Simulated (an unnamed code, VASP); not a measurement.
# La3In: VASP beside the unnamed code

One calculation is typed for both programs; each brings its own data sets and cutoff. How far apart do they land?

Program: the unnamed code. Level of theory: plane waves, with VASP 6.6.1 beside it; relaxation of cell and atoms at PBE. Results are calculated unless marked as measured.

### Step 1. The starting structure

The structure is cubic, space group Pm-3m (No. 221). Conventional cell: a = 5.085 Å, b = 5.085 Å, c = 5.085 Å, α = 90.00°, β = 90.00°, γ = 90.00°. Nearest to La lie 4 In at 3.60 Å and 8 La at 3.60 Å. In has 12 La at 3.60 Å nearest. Farther neighbours are not listed.

Coordinates:

```cif
data_structure
_symmetry_space_group_name_H-M 'P 1'
_symmetry_Int_Tables_number 1
_cell_length_a 5.0854
_cell_length_b 5.0854
_cell_length_c 5.0854
_cell_angle_alpha 90.000
_cell_angle_beta 90.000
_cell_angle_gamma 90.000
_cell_volume 131.52
loop_
_atom_site_label
_atom_site_type_symbol
_atom_site_fract_x
_atom_site_fract_y
_atom_site_fract_z
_atom_site_occupancy
La1 La 0.00000 0.50000 0.50000 1
La2 La 0.50000 0.00000 0.50000 1
La3 La 0.50000 0.50000 0.00000 1
In4 In 0.00000 0.00000 0.00000 1
```

### Step 2. The unnamed code: relaxation of cell and atoms, PBE

The unnamed code runs on its default PAW (the set named soft_2) files.

The relaxed volume is the usual yardstick between codes: its relative difference is about their pressure difference at one cell divided by the bulk modulus.

input.yaml

```yaml
crystal:
  lattice:
    - [5.0854, 0.0, 0.0]
    - [0.0, 5.0854, 0.0]
    - [0.0, 0.0, 5.0854]
  atoms:
    - { symbol: La, position: [0.0, 0.5, 0.5] }
    - { symbol: La, position: [0.5, 0.0, 0.5] }
    - { symbol: La, position: [0.5, 0.5, 0.0] }
    - { symbol: In, position: [0.0, 0.0, 0.0] }
hamiltonian:
  xc: pbe
  pseudopotentials: { kind: paw }
kpoints:
  mp_grid: { grid: [4, 4, 4] }
scf:
  occupations: { method: fermi_dirac, width: 0.05 }
relax:
  f_tol: 0.01
  max_steps: 60
  cell: { stress_tol: 0.05 }
output:
  forces: true
  stress: true
```

On the command line:

```sh
> dft run input.yaml --threads 4 --pin off --max-ram 9216MiB --backend cpu --events-out ev --progress --plain --runs-dir out
```

Numbers of over 12 decimals in the logs are rounded to 6 here.

The log of the run:

```text
Engine: dft, aarch64-unknown-linux-gnu
Pseudopotentials: kind: paw
Pseudopotential: La, paw, valence charge 11, recommended cutoff 420 eV (normal), La.paw
Pseudopotential: In, paw, valence charge 13, recommended cutoff 420 eV (normal), In.paw
Functional definition: PBE
  parameter kappa = 0.804
  parameter beta = 0.066725
  exchange = pbe_x(kappa = kappa, mu = beta*pi^2/3)
  correlation = pbe_c(beta = beta)
Crystal: 4 atoms, lattice volume = 131.515 Å³
Basis set: ecut = 420 eV, 2553 PW (Γ), exchange–correlation on 72×72×72 points (8 copies of the dense FFT grid, shifted against one another)
Bands: 28, of which v1, the nominal top of the filled ones, is band 23 counted from 1 (22 counted from 0)
Symmetry: 48 space group operations
Space group: Pm-3m (ITA 221), of the structure as read, at distance tolerance 5.1e-5 Å
k-points: 10 of 64
Non-local potential: La, projectors of the file, l = 0: 3, l = 1: 2, l = 2: 2, l = 3: 3
Non-local potential: In, projectors of the file, l = 0: 2, l = 1: 2, l = 2: 2, l = 3: 2
PAW form: soft (Blöchl's): semilocal exchange-correlation on the pseudo side does not see the compensation charge
PAW one-centre angular grid: La, 590 points (default); XC on 64 Gauss nodes
PAW one-centre angular grid: In, 590 points (default); XC on 64 Gauss nodes
Initial density: superposition of atomic densities (neutral atoms: chi_scale 0, normalization atom), corrected by the library's trained network
Initial wavefunctions: pseudopotential atomic-orbital guess
Functional: x = pbe(κ = 0.804, μ = 0.219515), c = pbe(β = 0.066725)
SCF iter   1: F=—  HF=-24349.326329 eV  |F-HF|=—  |Δ(HF+E_count)|=         —  Δρ=3.42e-3  dr2=2.91e-2  ethr=1.77e-3  ⟨swp⟩=5.8  Hψ=1311  notcnv=0
preconditioner: auto → Kerker (q_TF=auto, 2.290 Å⁻¹)  [metal: Δε(μ)=0.008 eV  Ē_g=12.073 eV  σ=0.050 eV  W_gap=0.04  n_scr=26 (ndim 8)  ℏωp=20.5 eV  f_vac=0.000  D(μ)=9.17/eV (n_scr^D=92)]
SCF iter   2: F=—  HF=-24349.321634 eV  |F-HF|=—  |Δ(HF+E_count)|=   4.69e-3  Δρ=2.16e-3  dr2=1.23e-2  ethr=6.33e-5  ⟨swp⟩=2.4  Hψ=488  notcnv=0
SCF iter   3: F=—  HF=-24349.319448 eV  |F-HF|=—  |Δ(HF+E_count)|=   2.19e-3  Δρ=4.62e-4  dr2=3.48e-4  ethr=2.68e-5  ⟨swp⟩=2.1  Hψ=387  notcnv=0
SCF iter   4: F=—  HF=-24349.319398 eV  |F-HF|=—  |Δ(HF+E_count)|=   4.98e-5  Δρ=1.61e-4  dr2=4.20e-5  ethr=7.56e-7  ⟨swp⟩=2.1  Hψ=460  notcnv=0
SCF iter   5: F=—  HF=-24349.319485 eV  |F-HF|=—  |Δ(HF+E_count)|=   8.76e-5  Δρ=3.17e-5  dr2=1.79e-6  ethr=9.14e-8  ⟨swp⟩=2.1  Hψ=468  notcnv=0
SCF iter   6: F=-24349.319485 eV  HF=-24349.319485 eV  |F-HF|=1.18e-8  |Δ(HF+E_count)|=   9.15e-8  Δρ=8.01e-6  dr2=6.87e-8  ethr=2.17e-10  ⟨swp⟩=3.9  Hψ=1300  notcnv=0
SCF 1 converged in 6 iterations: F = -24349.319485 eV  dr2 = 6.87e-8
  greatest PAW one-centre occupation: 0.979 electrons in one spin orbital (limit 2), on the In atom at site 3 (counted from 0), in its partial waves of l = 2
relax step   1: F+E_penalty+E_count = -24349.31948544 eV  Δ(F+E_penalty+E_count) = +0.000e0 eV  max|allowed force component| = 3.747e-29 eV/Å  Δτ_max = 0.0000 Å  P = -0.198 GPa  Ω = 131.515 Å³  (6 SCF iters, dr2 threshold 1.00e-7 eV, accepted)
[...]
relax step   2: F+E_penalty+E_count = -24349.31994770 eV  Δ(F+E_penalty+E_count) = -4.623e-4 eV  max|allowed force component| = 1.019e-29 eV/Å  Δτ_max = 0.0000 Å  P = +0.012 GPa  Ω = 130.804 Å³  energy of the carried Pulay correction = +4.860e-5 eV  (5 SCF iters, dr2 threshold 9.78e-8 eV, accepted)
[...]
relax step   3: F+E_penalty+E_count = -24349.31988870 eV  Δ(F+E_penalty+E_count) = +5.900e-5 eV  max|allowed force component| = 1.275e-29 eV/Å  Δτ_max = 0.0000 Å  P = +0.013 GPa  Ω = 130.804 Å³  stress off target by 1.27e-2 GPa  SCF on the basis re-selected at this cell (its energy is not comparable with the rows above)  (5 SCF iters)
basis re-selected at this cell: Δ(F+E_penalty+E_count) = +5.900e-5 eV, ΔP = +0.000 GPa vs the last step (what re-selecting the basis moved, of the pressure what is left beyond the Pulay correction that the steps carried, after the strain that the cell walked since its last selection, with what the two solves' SCF thresholds leave and, on support functions, any second-order correction that the steps lacked; it is no m [...]
SCF converged after 5 iterations
Free energy (F): -24349.319889 eV
Harris-Foulkes:  -24349.319889 eV  (|F-HF|=3.64e-12)
Internal energy: -24349.251147 eV  (E = F + TS)
E sigma→0 (E₀):  -24349.285518 eV
Entropy (-TS):   -0.068742 eV (-17.185 meV/atom)
Fermi energy:    11.381052 eV
--- Per-component energies (eV) ---
  E_band       = -124.142977
  E_kinetic    = 823.414425
  E_local      = -2110.161746  (includes V_loc(G=0)·N_el)
  E_nonlocal   = 649.763961
  E_hartree    = 773.474731
  E_xc         = -634.702540
  E_vxc        = -543.940035  (∫ρ·V_xc dr)
  E_paw        = -20401.410152  (= ΣΔE_a)
  E_vpaw       = -490.169050  (= ΣTr[D̂ρ^β])
  E_aug_tail   = 0.000024  (compensation charges beyond the density's cutoff)
  E_ewald      = -3449.629850
  E_smearing   = -0.068742  (= −TS)
  E_closure    = 0.000000  (closes the sum)
  Σ components = -24349.319889   (vs F -24349.319889, Δ=0.00e0)
--- Forces (eV/Å), atoms counted from 1 ---
  atom   1  La     0.00000000     0.00000000    -0.00000000
  atom   2  La     0.00000000     0.00000000     0.00000000
  atom   3  La     0.00000000     0.00000000     0.00000000
  atom   4  In    -0.00000000     0.00000000    -0.00000000
  max |Σ_I F_I| component: 3.21e-29 eV/Å
--- Stress (GPa, compression-positive) ---
        0.012739       0.000000      -0.000000
        0.000000       0.012739       0.000000
       -0.000000       0.000000       0.012739
  P = ⅓ Tr σ = 0.0127 GPa (0.127 kbar)
--- Relaxed structure (2 steps of the walk, 2 accepted, 1 SCFs on fresh bases) ---
  F+E_penalty+E_count = -24349.31988870 eV   max|allowed force component| = 1.275e-29 eV/Å   (the final SCF, on the basis selected at the relaxed cell)
  cell:  # Å, volume = 130.8044 Å³
    - [5.076224, 0, 0]
    - [0, 5.076224, 0]
    - [0, 0, 5.076224]
  atoms:
    - { symbol: La, position: [0, 0.500000, 0.500000] }
    - { symbol: La, position: [0.500000, 0, 0.500000] }
    - { symbol: La, position: [0.500000, 0.500000, 0] }
    - { symbol: In, position: [0, 0, 0] }
```

The job ended after 1.8 s (4 threads of Arm Neoverse V2, shared host; peak memory 0.48 GiB).

### Step 3. VASP: relaxation of cell and atoms, PBE

The same cell, functional, mesh and smearing now go to VASP, with its own data sets and cutoff.

Lines of VASP's logs that name or quote its potential files are left out.

INCAR

```
SYSTEM = La3In
PREC = Accurate
ENCUT = 520
EDIFF = 1E-06
NELM = 100
ISMEAR = -1
SIGMA = 0.05
LREAL = .FALSE.
ALGO = Normal
GGA = PE
NBANDS = 29
LORBIT = 11
LWAVE = .FALSE.
LCHARG = .FALSE.
KPAR = 2
IBRION = 2
NSW = 60
ISIF = 3
EDIFFG = -0.01
```

POSCAR

```
La3In
1.0
    5.0854000000      0.0000000000      0.0000000000
    0.0000000000      5.0854000000      0.0000000000
    0.0000000000      0.0000000000      5.0854000000
La In
3 1
Direct
    0.0000000000      0.5000000000      0.5000000000
    0.5000000000      0.0000000000      0.5000000000
    0.5000000000      0.5000000000      0.0000000000
    0.0000000000      0.0000000000      0.0000000000
```

KPOINTS

```
Automatic mesh
0
Gamma
4 4 4
0 0 0
```

Potentials, in the order of the species: La and In_d (PBE family, release 64).

On the command line:

```sh
> mpirun -np 2 vasp_std
```

The log of the run:

```text
[banner, memory and clock lines left out]
running    2 mpi-ranks, on    1 nodes
 distrk:  each k-point on    1 cores,    2 groups
 distr:  one band on    1 cores,    1 groups

 POSCAR found type information on POSCAR LaIn
 POSCAR found :  2 types and       4 ions
 LDA part: xc-table for (Slater+PW92), standard interpolation
 POSCAR, INCAR and KPOINTS ok, starting setup
 FFT: planning ... GRIDC
 FFT: planning ... GRID_SOFT
 FFT: planning ... GRID
 WAVECAR not read
 entering main loop
       N       E                     dE             d eps       ncg     rms          rms(c)
DAV:   1     0.584439995282E+03    0.58444E+03   -0.16616E+04   580   0.229E+03
DAV:   2     0.129635068858E+03   -0.45480E+03   -0.44326E+03   860   0.459E+02
DAV:   3     0.290917187327E+01   -0.12673E+03   -0.12456E+03   836   0.287E+02
DAV:   4    -0.158756020293E+02   -0.18785E+02   -0.18220E+02  1080   0.108E+02
DAV:   5    -0.182048989275E+02   -0.23293E+01   -0.22252E+01  1144   0.361E+01    0.617E+00
DAV:   6    -0.183523348373E+02   -0.14744E+00   -0.41361E+00  1016   0.151E+01    0.278E+00
DAV:   7    -0.184045645408E+02   -0.52230E-01   -0.59242E-01  1152   0.644E+00    0.122E+00
DAV:   8    -0.184117192752E+02   -0.71547E-02   -0.89406E-02  1128   0.230E+00    0.260E-01
DAV:   9    -0.184131119932E+02   -0.13927E-02   -0.14355E-02  1160   0.915E-01    0.693E-02
DAV:  10    -0.184133426399E+02   -0.23065E-03   -0.25544E-03  1136   0.380E-01    0.336E-02
DAV:  11    -0.184133989033E+02   -0.56263E-04   -0.46595E-04  1144   0.156E-01    0.897E-03
DAV:  12    -0.184134056737E+02   -0.67703E-05   -0.94839E-05   920   0.640E-02    0.576E-03
DAV:  13    -0.184134082493E+02   -0.25756E-05   -0.20172E-05   800   0.305E-02    0.225E-03
DAV:  14    -0.184134091064E+02   -0.85713E-06   -0.45909E-06   768   0.154E-02
   1 F= -.18413409E+02 E0= -.18379239E+02  d E =-.184134E+02
 curvature:   0.00 expect dE= 0.000E+00 dE for cont linesearch  0.000E+00
 trial: gam= 0.00000 g(F)=  0.000E+00 g(S)=  0.978E-03 ort = 0.000E+00 (trialstep = 0.100E+01)
 search vector abs. value=  0.978E-03
 bond charge predicted
       N       E                     dE             d eps       ncg     rms          rms(c)
DAV:   1    -0.184254041950E+02   -0.11996E-01   -0.35924E-01   689   0.584E+00    0.580E-01
DAV:   2    -0.184162122354E+02    0.91920E-02   -0.34039E-02   886   0.256E+00    0.263E-01
DAV:   3    -0.184138394623E+02    0.23728E-02   -0.16560E-02   824   0.117E+00    0.105E-01
DAV:   4    -0.184138197158E+02    0.19747E-04   -0.12524E-03   990   0.349E-01    0.534E-02
DAV:   5    -0.184138144975E+02    0.52183E-05   -0.18222E-04  1136   0.109E-01    0.258E-02
DAV:   6    -0.184138243915E+02   -0.98940E-05   -0.23852E-05  1000   0.421E-02    0.825E-03
DAV:   7    -0.184138297169E+02   -0.53253E-05   -0.50885E-06   712   0.168E-02    0.272E-03
DAV:   8    -0.184138295463E+02    0.17059E-06   -0.72549E-07   440   0.166E-02
   2 F= -.18413830E+02 E0= -.18379947E+02  d E =-.420440E-03
 trial-energy change:   -0.000420  1 .order   -0.000413   -0.000978    0.000152
 step:   0.8699(harm=  0.8652)  dis= 0.00000  next Energy=   -18.413839 (dE=-0.430E-03)
 reached required accuracy - stopping structural energy minimisation
```

OUTCAR, selected parts (step 3):

```text
ion  position               nearest neighbor table
   1  0.000  0.500  0.500-   2 3.60   3 3.60   4 3.60   3 3.60   4 3.60   2 3.60   4 3.60   4 3.60
                             2 3.60   3 3.60   3 3.60   2 3.60
   2  0.500  0.000  0.500-   1 3.60   3 3.60   4 3.60   3 3.60   4 3.60   1 3.60   3 3.60   3 3.60
                             1 3.60   4 3.60   4 3.60   1 3.60
   3  0.500  0.500  0.000-   1 3.60   2 3.60   4 3.60   1 3.60   2 3.60   2 3.60   4 3.60   2 3.60
                             1 3.60   4 3.60   1 3.60   4 3.60
   4  0.000  0.000  0.000-   1 3.60   2 3.60   3 3.60   1 3.60   2 3.60   1 3.60   3 3.60   1 3.60
                             2 3.60   3 3.60   2 3.60   3 3.60

  LATTYP: Found a simple cubic cell.
 ALAT       =     5.0854000000

 Subroutine GETGRP returns: Found 48 space group operations
 (whereof 48 operations were pure point group operations)

The static configuration has the point symmetry O_h .

 Found     10 irreducible k-points:

   k-points           NKPTS =     10   k-points in BZ     NKDIM =     10   number of bands    NBANDS=     29

   dimension x,y,z NGX =    40 NGY =   40 NGZ =   40
   dimension x,y,z NGXF=    80 NGYF=   80 NGZF=   80

   ENCUT  =  520.0 eV  38.22 Ry    6.18 a.u.   9.46  9.46  9.46*2*pi/ulx,y,z

   NELECT =      46.0000    total number of electrons

 k-points in reciprocal lattice and weights: Automatic mesh
   0.00000000  0.00000000  0.00000000       0.016
   0.25000000  0.00000000  0.00000000       0.094
   0.50000000  0.00000000  0.00000000       0.047
   0.25000000  0.25000000  0.00000000       0.188
   0.50000000  0.25000000  0.00000000       0.188
   0.50000000  0.50000000  0.00000000       0.047
   0.25000000  0.25000000  0.25000000       0.125
   0.50000000  0.25000000  0.25000000       0.188
   0.50000000  0.50000000  0.25000000       0.094
   0.50000000  0.50000000  0.50000000       0.016

 average (electrostatic) potential at core
       1 -96.0418       2 -96.0418       3 -96.0418       4 -92.4124

 E-fermi :   8.1491

 k-point     1 :       0.0000    0.0000    0.0000
  band No.  band energies     occupation
    ...
     20       7.2985      2.00000
     21       7.2985      2.00000
     22       7.3096      2.00000
     23       7.3096      2.00000
     24       7.3096      2.00000
     25       8.9893      0.00000
     26       8.9893      0.00000
     27       8.9893      0.00000
     28       9.6393      0.00000
     29      10.0097      0.00000

 k-point     2 :       0.2500    0.0000    0.0000
  band No.  band energies     occupation
    ...
     20       6.6695      2.00000
     21       7.4415      2.00000
     22       7.4437      2.00000
     23       7.4437      2.00000
     24       7.8648      1.99324
     25       8.9081      0.00000
     26       8.9244      0.00000
     27       8.9244      0.00000
     28       9.4549      0.00000
     29       9.7906      0.00000

 k-point     3 :       0.5000    0.0000    0.0000
  band No.  band energies     occupation
    ...
     19       5.6893      2.00000
     20       6.9011      2.00000
     21       7.4452      2.00000
     22       7.4452      2.00000
     23       7.6076      1.99996
     24       8.7782      0.00001
     25       9.2170      0.00000
     26       9.2881      0.00000
     27       9.3635      0.00000
     28       9.3635      0.00000
    ...

  Total        0.0256007      0.0256007      0.0256007      0.0000000      0.0000000     -0.0000000
  in kB        0.3137425      0.3137425      0.3137425      0.0000000      0.0000000     -0.0000000
  external PRESSURE =       0.3137425 kB  Pullay stress =       0.0000000 kB

  energy-cutoff  :      520.00
  volume of cell :      130.73
      direct lattice vectors                 reciprocal lattice vectors
     5.075318354  0.000000000  0.000000000     0.197031975 -0.000000000  0.000000000
     0.000000000  5.075318354  0.000000000     0.000000000  0.197031975 -0.000000000
    -0.000000000  0.000000000  5.075318354    -0.000000000 -0.000000000  0.197031975

 POSITION                                       TOTAL-FORCE (eV/Angst)
 -----------------------------------------------------------------------------------
      0.00000      2.53766      2.53766        -0.000000      0.000000      0.000000
      2.53766      0.00000      2.53766        -0.000000      0.000000      0.000000
      2.53766      2.53766      0.00000         0.000000     -0.000000      0.000000
      0.00000      0.00000      0.00000        -0.000000     -0.000000      0.000000
 -----------------------------------------------------------------------------------
    total drift:                                0.000000     -0.000000     -0.000000

  FREE ENERGIE OF THE ION-ELECTRON SYSTEM (eV)
  ---------------------------------------------------
  free  energy   TOTEN  =       -18.4138295463 eV

  energy  without entropy=      -18.3460649474  energy(sigma->0) =      -18.37994725

 reached required accuracy - stopping structural energy minimisation

 total charge
# of ion       s       p       d       f       tot
--------------------------------------------------
    1        2.050   5.567   0.913   0.094   8.623
    2        2.050   5.567   0.913   0.094   8.623
    3        2.050   5.567   0.913   0.094   8.623
    4        0.893   0.713   9.818   0.000  11.424
--------------------------------------------------
tot          7.042  17.414  12.556   0.281  37.293

[... 3 further parts left out ...]
```

### Step 4. Comparison

Known differences besides the potentials themselves: both relaxations stop at a tolerance, which leaves soft axes loose, and VASP keeps its plane-wave basis; the cutoff is 420 eV in the unnamed code and 520 eV in VASP; VASP leaves aspherical gradient terms in its spheres out (LASPH is not set), the unnamed code keeps them; the unnamed code adds a Pulay correction to the stress that steers its cell, VASP none. Total energies have different zeros and are not compared.

Compared:

```
                                         quantity  unnamed   VASP  difference
                                      volume (Å³)  130.80  130.73     +0.05 %
edge a after relaxation, in the typed setting (Å)   5.076   5.075     +0.02 %
```

The walks stopped with 0.01 GPa left in the unnamed code and 0.03 GPa in VASP; each walk ends within a tolerance, so the volume difference is uncertain by about these residues over the bulk modulus, most in soft cells.

### Step 5. Outcome

| Quantity | Value |
| --- | --- |
| difference in volume (relaxation of cell and atoms, PBE) | 0.054 % |

**Reading.** The difference in volume is 0.054 % (relaxation of cell and atoms, PBE), within the 1.2 % picked in this series as the mark of a large difference, as far as the stopping tolerances let one tell. Such differences can come from data sets, numerical settings and the points named under the comparisons, not from the functional's error against experiment.

[Lines on the potential files, build, host, timing and source positions are cut from VASP's logs without a mark.]

[Logs are printed without paths, hosts, clocks, repeated set-up lines and the standing remarks that a program may print on its own settings, such as how far it seeks lower states.]

[Hosts, paths, dates, database ids (printed as entryN), source tags and the programs' standing remarks are cut or masked in the printed files.]
